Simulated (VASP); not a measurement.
# LiCuOF (P1) in VASP: further runs, part 2 of 2

VASP 6.6.1. Earlier steps stand in the parts before.

**3. Single point, PBEsol**

The input, INCAR:

```
ALGO = Normal
EDIFF = 1E-6
ENCUT = 650
GGA = PS
GGA_COMPAT = False
ISIF = 2
ISMEAR = -1
LASPH = True
LCHARG = True
LELF = True
LREAL = False
LVHAR = True
LWAVE = False
NBANDS = 37
NELM = 120
PREC = Accurate
SIGMA = 0.1
```

The input, KPOINTS:

```
k-points
0
Gamma
  2 3 2
```

The input, POSCAR:

```
LiCuOF
1.0
    5.5889960000      0.0000000000      0.0000000000
    0.0000000000      2.7944980000      0.0000000000
    0.0000000000      0.0000000000      4.9883930000
Li Cu O F
2 2 2 2
Direct
    0.2122527910      0.5405765186      0.5024926865
    0.6978217555      0.4758829672      0.5645084499
   -0.0096893968     -0.0358207449     -0.0329969992
    0.5030547526      0.0225192503      0.0333877062
    0.2817017582      0.5600691072     -0.0163547660
    0.7700549437      0.4121541687      0.0010580562
    0.0356275081      0.0359080593      0.5256831208
    0.4758280378      0.0259610134      0.4614159309
```

Potentials or basis: VASP PAW PBE potentials, release 64 (Li_sv, Cu, O, F).

On the command line:

```
$ cat potpaw_PBE.64/Li_sv/POTCAR potpaw_PBE.64/Cu/POTCAR potpaw_PBE.64/O/POTCAR potpaw_PBE.64/F/POTCAR > POTCAR
$ mpirun -np 1 vasp_std > vasp.out
```

OUTCAR:

```text
EDIFF = 1E-6
   ENCUT = 650
   GGA = PS
   ISIF = 2
   ISMEAR = -1
   LASPH = True
   LREAL = False
   NELM = 120
   PREC = Accurate

 ion  position               nearest neighbor table
   1  0.212  0.541  0.502-   7 1.70   7 1.73   8 2.01   8 2.07
   2  0.698  0.476  0.565-   8 1.84   8 2.04   6 2.22
   3  0.990  0.964  0.967-   6 1.76   6 1.98   5 1.98   7 2.23   5 2.33   4 2.75
   4  0.503  0.023  0.033-   5 1.81   6 1.85   5 1.96   8 2.14   6 2.27   3 2.75
   5  0.282  0.560  0.984-   4 1.81   4 1.96   3 1.98   3 2.33
   6  0.770  0.412  0.001-   3 1.76   4 1.85   3 1.98   2 2.22   4 2.27
   7  0.036  0.036  0.526-   1 1.70   1 1.73   3 2.23
[... 516 lines left out ...]
  in kB       55.9512126     69.5187532     11.0266222      7.0121057      6.1403200    -10.9546354
  external PRESSURE =      45.4988626 kB  Pullay stress =       0.0000000 kB

 VOLUME and BASIS-vectors are now :
 -----------------------------------------------------------------------------
  energy-cutoff  :      650.00
  volume of cell :       77.91
      direct lattice vectors                 reciprocal lattice vectors
     5.588996000  0.000000000  0.000000000     0.178923012  0.000000000  0.000000000
     0.000000000  2.794498000  0.000000000     0.000000000  0.357846025  0.000000000
     0.000000000  0.000000000  4.988393000     0.000000000  0.000000000  0.200465360

 POSITION                                       TOTAL-FORCE (eV/Angst)
 -----------------------------------------------------------------------------------
      1.18628      1.51064      2.50663         1.161181     -0.136786     -0.135716
      3.90012      1.32985      2.81599         0.254770      0.156984     -0.178998
      5.53484      2.69440      4.82379         1.972151     -1.030163      0.331208
      2.81157      0.06293      0.16655        -0.113596     -0.005391     -0.234528
      1.57443      1.56511      4.90681        -1.256163     -0.608074     -0.129117
      4.30383      1.15176      0.00528        -0.902493      1.778688     -0.260800
      0.19912      0.10034      2.62231        -1.943873      0.116128      0.027489
      2.65940      0.07255      2.30172         0.828024     -0.271385      0.580462
 -----------------------------------------------------------------------------------
    total drift:                               -0.000464     -0.000436      0.000194

  FREE ENERGIE OF THE ION-ELECTRON SYSTEM (eV)
  ---------------------------------------------------
  free  energy   TOTEN  =       -39.2310137499 eV

  energy  without entropy=      -39.1335001639  energy(sigma->0) =      -39.18225696
```

stdout:

```text
POSCAR found type information on POSCAR LiCuO F
 POSCAR found :  4 types and       8 ions
 scaLAPACK will be used
 -----------------------------------------------------------------------------
|                                                                             |
|                                                                             |
|     You enforced a specific xc type in the INCAR file but a different       |
|     I HOPE YOU KNOW WHAT YOU ARE DOING!                                     |
|                                                                             |
 -----------------------------------------------------------------------------

 LDA part: xc-table for (Slater+PW92), standard interpolation
 POSCAR, INCAR and KPOINTS ok, starting setup
 FFT: planning ... GRIDC
 FFT: planning ... GRID_SOFT
 FFT: planning ... GRID
 WAVECAR not read
 entering main loop
```

Run time: 37 s. Hardware: 1 thread of Intel Xeon 8259CL, shared host; peak memory 0.22 GiB.

Results:

| Quantity | Value |
| --- | --- |
| Free energy | -39.2310 eV |
| Pressure | 4.5 GPa |
| Largest force | 2.250 eV/Å |
| Band gap on the k mesh | zero (bands 27 and 28 overlap by 0.54 eV) |

Forces in eV/Å, atoms in the order of the input:
```
Li   1.161 -0.137 -0.136
Li   0.255  0.157 -0.179
Cu   1.972 -1.030  0.331
Cu  -0.114 -0.005 -0.235
O   -1.256 -0.608 -0.129
O   -0.902  1.779 -0.261
F   -1.944  0.116  0.027
F    0.828 -0.271  0.580
```

Stress tensor (GPa, compression positive):
```
 5.60  0.70 -1.10
 0.70  6.95  0.61
-1.10  0.61  1.10
```

Levels at points of the mesh, in eV from the Fermi level:
| k point | band 24 | band 25 | band 26 | band 27 | band 28 | band 29 | band 30 | band 31 |
| --- | --- | --- | --- | --- | --- | --- | --- | --- |
| (0.00, 0.00, 0.00) | -1.52 | -1.00 | -0.67 | -0.19 | 1.30 | 2.96 | 7.09 | 7.70 |
| (0.50, 0.00, 0.00) | -1.31 | -0.82 | -0.65 | 0.26 | 0.38 | 4.57 | 5.06 | 7.79 |
| (0.00, 0.00, 0.50) | -1.15 | -0.93 | -0.26 | -0.20 | 1.47 | 4.04 | 5.76 | 6.11 |
| (0.50, 0.00, 0.50) | -1.05 | -0.64 | -0.47 | 0.31 | 0.42 | 5.23 | 5.82 | 6.08 |

Caveat: the k points lie up to 0.75 Å⁻¹ apart, too coarse for converged energies and pressures of a metal; the PAW data sets were made with another functional, which shifts forces and pressure a little; semilocal functionals often make such compounds metallic where correlation or magnetic order opens a gap, which also shifts bond lengths. With open d or f shells a metallic result of PBEsol can be an artefact of self-interaction; +U or a hybrid may open a gap.
